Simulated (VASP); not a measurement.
# YRh (Pm-3m) in VASP: single point with LDA

Aim: the single point of YRh with LDA.

All numbers are computed with VASP 6.6.1; they aren't measurements. Logs are shortened: lines on timing, memory, paths and dates and some standing lists are left out, and cuts for length are marked.

## 1. The crystal as given

It takes space group Pm-3m (No. 221, cubic). Conventional cell: a = 3.407 Å, b = 3.407 Å, c = 3.407 Å, α = 90.00°, β = 90.00°, γ = 90.00°. Y (site symmetry m-3m) is surrounded by 8 Rh at 2.95 Å. Around Rh (site symmetry m-3m) lie 8 Y at 2.95 Å.

## 2. Single point, LDA, non-collinear spin, zero start, spin-orbit coupling

INCAR

```
SYSTEM = YRh
ALGO = Normal ; EDIFF = 1E-6
ENCUT = 520 ; GGA = CA
GGA_COMPAT = .FALSE. ; ISIF = 2
ISMEAR = -1 ; LASPH = .TRUE.
LCHARG = .FALSE. ; LMAXMIX = 4
LORBIT = 11 ; LORBMOM = .TRUE.
LREAL = .FALSE. ; LSORBIT = .TRUE.
LWAVE = .FALSE. ; MAGMOM = 0 0 0 0 0 0
NBANDS = 38 ; NELM = 150
PREC = Accurate ; SIGMA = 0.05
```

KPOINTS

```
k-points
0
G
  5 5 5
  0 0 0
```

POSCAR

```
YRh
1.0
    3.4070000000      0.0000000000      0.0000000000
    0.0000000000      3.4070000000      0.0000000000
    0.0000000000      0.0000000000      3.4070000000
Y Rh
1 1
Direct
    0.5000000000      0.5000000000      0.5000000000
    0.0000000000      0.0000000000      0.0000000000
```

Potentials or basis: VASP PAW LDA potentials, release 64 (Y_sv, Rh_pv).

On the command line:

```bash
$ cat potpaw_LDA.64/Y_sv/POTCAR potpaw_LDA.64/Rh_pv/POTCAR > POTCAR
$ mpirun -np 1 vasp_ncl > vasp.out
```

OUTCAR:

```text
SYSTEM = YRh
   EDIFF = 1E-6
   ENCUT = 520
   GGA = CA
   ISIF = 2
   ISMEAR = -1
   LASPH = .TRUE.
   LORBIT = 11
   LREAL = .FALSE.
   LSORBIT = .TRUE.
   NELM = 150
   PREC = Accurate

 ion  position               nearest neighbor table
   1  0.500  0.500  0.500-   2 2.95   2 2.95   2 2.95   2 2.95   2 2.95   2 2.95   2 2.95   2 2.95

   2  0.000  0.000  0.000-   1 2.95   1 2.95   1 2.95   1 2.95   1 2.95   1 2.95   1 2.95   1 2.95

  LATTYP: Found a simple cubic cell.
 ALAT       =     3.4070000000

  Lattice vectors:

 A1 = (   3.4070000000,   0.0000000000,   0.0000000000)
 A2 = (   0.0000000000,   3.4070000000,   0.0000000000)
 A3 = (   0.0000000000,   0.0000000000,   3.4070000000)

Analysis of symmetry for initial positions (statically):
=====================================================================
 Subroutine PRICEL returns:
 Original cell was already a primitive cell.

 Routine SETGRP: Setting up the symmetry group for a
 simple cubic supercell.

 Subroutine GETGRP returns: Found 48 space group operations
 (whereof 48 operations were pure point group operations)
 out of a pool of 48 trial point group operations.

The static configuration has the point symmetry O_h .

Analysis of symmetry for dynamics (positions and initial velocities):
=====================================================================
 Subroutine PRICEL returns:
 Original cell was already a primitive cell.

 Routine SETGRP: Setting up the symmetry group for a
 simple cubic supercell.

 Subroutine GETGRP returns: Found 48 space group operations
 (whereof 48 operations were pure point group operations)
 out of a pool of 48 trial point group operations.

The dynamic configuration has the point symmetry O_h .

Analysis of structural, dynamic, and magnetic symmetry:
=====================================================================
 Subroutine PRICEL returns:
 Original cell was already a primitive cell.

 Routine SETGRP: Setting up the symmetry group for a
 simple cubic supercell.

 Subroutine GETGRP returns: Found 48 space group operations
 (whereof 48 operations were pure point group operations)
 out of a pool of 48 trial point group operations.

The overall configuration has the point symmetry O_h .

 Subroutine INISYM returns: Found 48 space group operations
 (whereof 48 operations are pure point group operations),
 and found     1 'primitive' translations
[... 574 lines left out ...]

  FREE ENERGIE OF THE ION-ELECTRON SYSTEM (eV)
  ---------------------------------------------------
  free  energy   TOTEN  =       -17.5883401786 eV

  energy  without entropy=      -17.5880078157  energy(sigma->0) =      -17.58817400

 orbital moment (x)

 # of ion     p       d       f       tot
 ------------------------------------------------
  1         0.000  -0.000   0.000  -0.000
  2         0.000  -0.000   0.000  -0.000
 ------------------------------------------------
            0.000  -0.000   0.000  -0.000

 orbital moment (y)

 # of ion     p       d       f       tot
 ------------------------------------------------
  1         0.000   0.000   0.000   0.000
  2         0.000  -0.000   0.000  -0.000
 ------------------------------------------------
            0.000   0.000   0.000   0.000

 orbital moment (z)

 # of ion     p       d       f       tot
 ------------------------------------------------
  1         0.000   0.000   0.000   0.000
  2         0.000   0.000   0.000   0.000
 ------------------------------------------------
            0.000   0.000   0.000   0.000

 Spin-Orbit-Coupling matrix elements

 Ion:    1  E_soc:     -0.1066563
 l=   1
     0.0000000    -0.0174692    -0.0174692
    -0.0174692     0.0000000    -0.0174692
    -0.0174692    -0.0174692     0.0000000
 l=   2
     0.0000000    -0.0000905     0.0000000    -0.0000905    -0.0002164
    -0.0000905     0.0000000    -0.0001623    -0.0000905    -0.0000541
     0.0000000    -0.0001623     0.0000000    -0.0001623     0.0000000
    -0.0000905    -0.0000905    -0.0001623     0.0000000    -0.0000541
    -0.0002164    -0.0000541     0.0000000    -0.0000541     0.0000000
 l=   3
     0.0000000    -0.0000000     0.0000000     0.0000000     0.0000000    -0.0000000    -0.0000000
    -0.0000000     0.0000000    -0.0000000     0.0000000    -0.0000000    -0.0000000    -0.0000000
     0.0000000    -0.0000000     0.0000000    -0.0000000    -0.0000000     0.0000000     0.0000000
     0.0000000     0.0000000    -0.0000000     0.0000000    -0.0000000     0.0000000     0.0000000
     0.0000000    -0.0000000    -0.0000000    -0.0000000     0.0000000     0.0000000     0.0000000
    -0.0000000    -0.0000000     0.0000000     0.0000000     0.0000000     0.0000000    -0.0000000
    -0.0000000    -0.0000000     0.0000000     0.0000000     0.0000000    -0.0000000     0.0000000

 Ion:    2  E_soc:     -0.3185909
 l=   1
     0.0000000    -0.0433560    -0.0433560
    -0.0433560     0.0000000    -0.0433560
    -0.0433560    -0.0433560     0.0000000
 l=   2
     0.0000000    -0.0014133     0.0000000    -0.0014133    -0.0083292
    -0.0014133     0.0000000    -0.0062469    -0.0014133    -0.0020823
     0.0000000    -0.0062469     0.0000000    -0.0062469     0.0000000
    -0.0014133    -0.0014133    -0.0062469     0.0000000    -0.0020823
    -0.0083292    -0.0020823     0.0000000    -0.0020823     0.0000000
 l=   3
     0.0000000     0.0000000     0.0000000     0.0000000     0.0000000     0.0000000     0.0000000
     0.0000000     0.0000000     0.0000000     0.0000000     0.0000000     0.0000000     0.0000000
     0.0000000     0.0000000     0.0000000     0.0000000     0.0000000     0.0000000     0.0000000
     0.0000000     0.0000000     0.0000000     0.0000000     0.0000000     0.0000000     0.0000000
     0.0000000     0.0000000     0.0000000     0.0000000     0.0000000     0.0000000     0.0000000
     0.0000000     0.0000000     0.0000000     0.0000000     0.0000000     0.0000000     0.0000000
     0.0000000     0.0000000     0.0000000     0.0000000     0.0000000     0.0000000     0.0000000

 total charge

# of ion       s       p       d       f       tot
--------------------------------------------------
    1        2.283   6.470   1.039   0.057   9.851
    2        0.437   6.139   7.276   0.000  13.852
--------------------------------------------------
tot          2.720  12.610   8.315   0.057  23.703

 magnetization (x)

# of ion       s       p       d       f       tot
--------------------------------------------------
    1        0.000   0.000   0.000   0.000   0.000
    2       -0.000  -0.000   0.000   0.000  -0.000
--------------------------------------------------
tot         -0.000  -0.000   0.000   0.000  -0.000

 magnetization (y)

# of ion       s       p       d       f       tot
--------------------------------------------------
    1       -0.000   0.000   0.000  -0.000  -0.000
    2        0.000  -0.000   0.000   0.000  -0.000
--------------------------------------------------
tot         -0.000  -0.000   0.000  -0.000  -0.000

 magnetization (z)

# of ion       s       p       d       f       tot
--------------------------------------------------
    1       -0.000   0.000   0.000  -0.000  -0.000
    2        0.000   0.000   0.000   0.000   0.000
--------------------------------------------------
tot         -0.000   0.000   0.000  -0.000  -0.000
```

OSZICAR:

```text
N       E                     dE             d eps       ncg     rms          rms(c)
DAV:   1     0.235316032410E+03    0.23532E+03   -0.14336E+04   776   0.143E+03
DAV:   2    -0.572605487720E+01   -0.24104E+03   -0.23165E+03   842   0.420E+02
DAV:   3    -0.176111109191E+02   -0.11885E+02   -0.11655E+02  1122   0.828E+01
DAV:   4    -0.181872006822E+02   -0.57609E+00   -0.57342E+00  1036   0.122E+01
DAV:   5    -0.182050463738E+02   -0.17846E-01   -0.17845E-01   968   0.199E+00    0.371E+01
DAV:   6    -0.177034914173E+02    0.50155E+00   -0.54420E-01   990   0.563E+00    0.242E+01
DAV:   7    -0.176068536180E+02    0.96638E-01   -0.93330E-01  1030   0.721E+00    0.545E+00
DAV:   8    -0.175995391005E+02    0.73145E-02   -0.10841E-01   876   0.246E+00    0.191E+00
DAV:   9    -0.175952803147E+02    0.42588E-02   -0.54851E-02   928   0.175E+00    0.164E+00
DAV:  10    -0.175884810666E+02    0.67992E-02   -0.26412E-02   810   0.135E+00    0.290E-01
DAV:  11    -0.175883847556E+02    0.96311E-04   -0.11765E-03   822   0.251E-01    0.280E-01
DAV:  12    -0.175883399590E+02    0.44797E-04   -0.15802E-04   812   0.104E-01    0.263E-02
DAV:  13    -0.175883402163E+02   -0.25725E-06   -0.16454E-05   998   0.245E-02    0.171E-02
DAV:  14    -0.175883401786E+02    0.37669E-07   -0.10661E-06   660   0.821E-03
   1 F= -.17588340E+02 E0= -.17588174E+02  d E =-.332363E-03  mag=    -0.0000     0.0000     0.0000
```

It took 33 s on 1 thread of AMD EPYC 9R14 (Zen 4), shared host; peak memory 0.19 GiB.

Results:

- Free energy: -17.5883 eV
- Pressure: -5.8 GPa
- Net moment: 0.00 μB per cell
- Valence electrons inside the program's atomic spheres: Y 9.85; Rh 13.85

Moments on the atoms (μB; x, y, z):
```
Y   0.00 0.00 0.00
Rh  0.00 0.00 0.00
```

Caveat: the k mesh is coarse (spacing up to 0.37 Å⁻¹), so the values aren't converged.
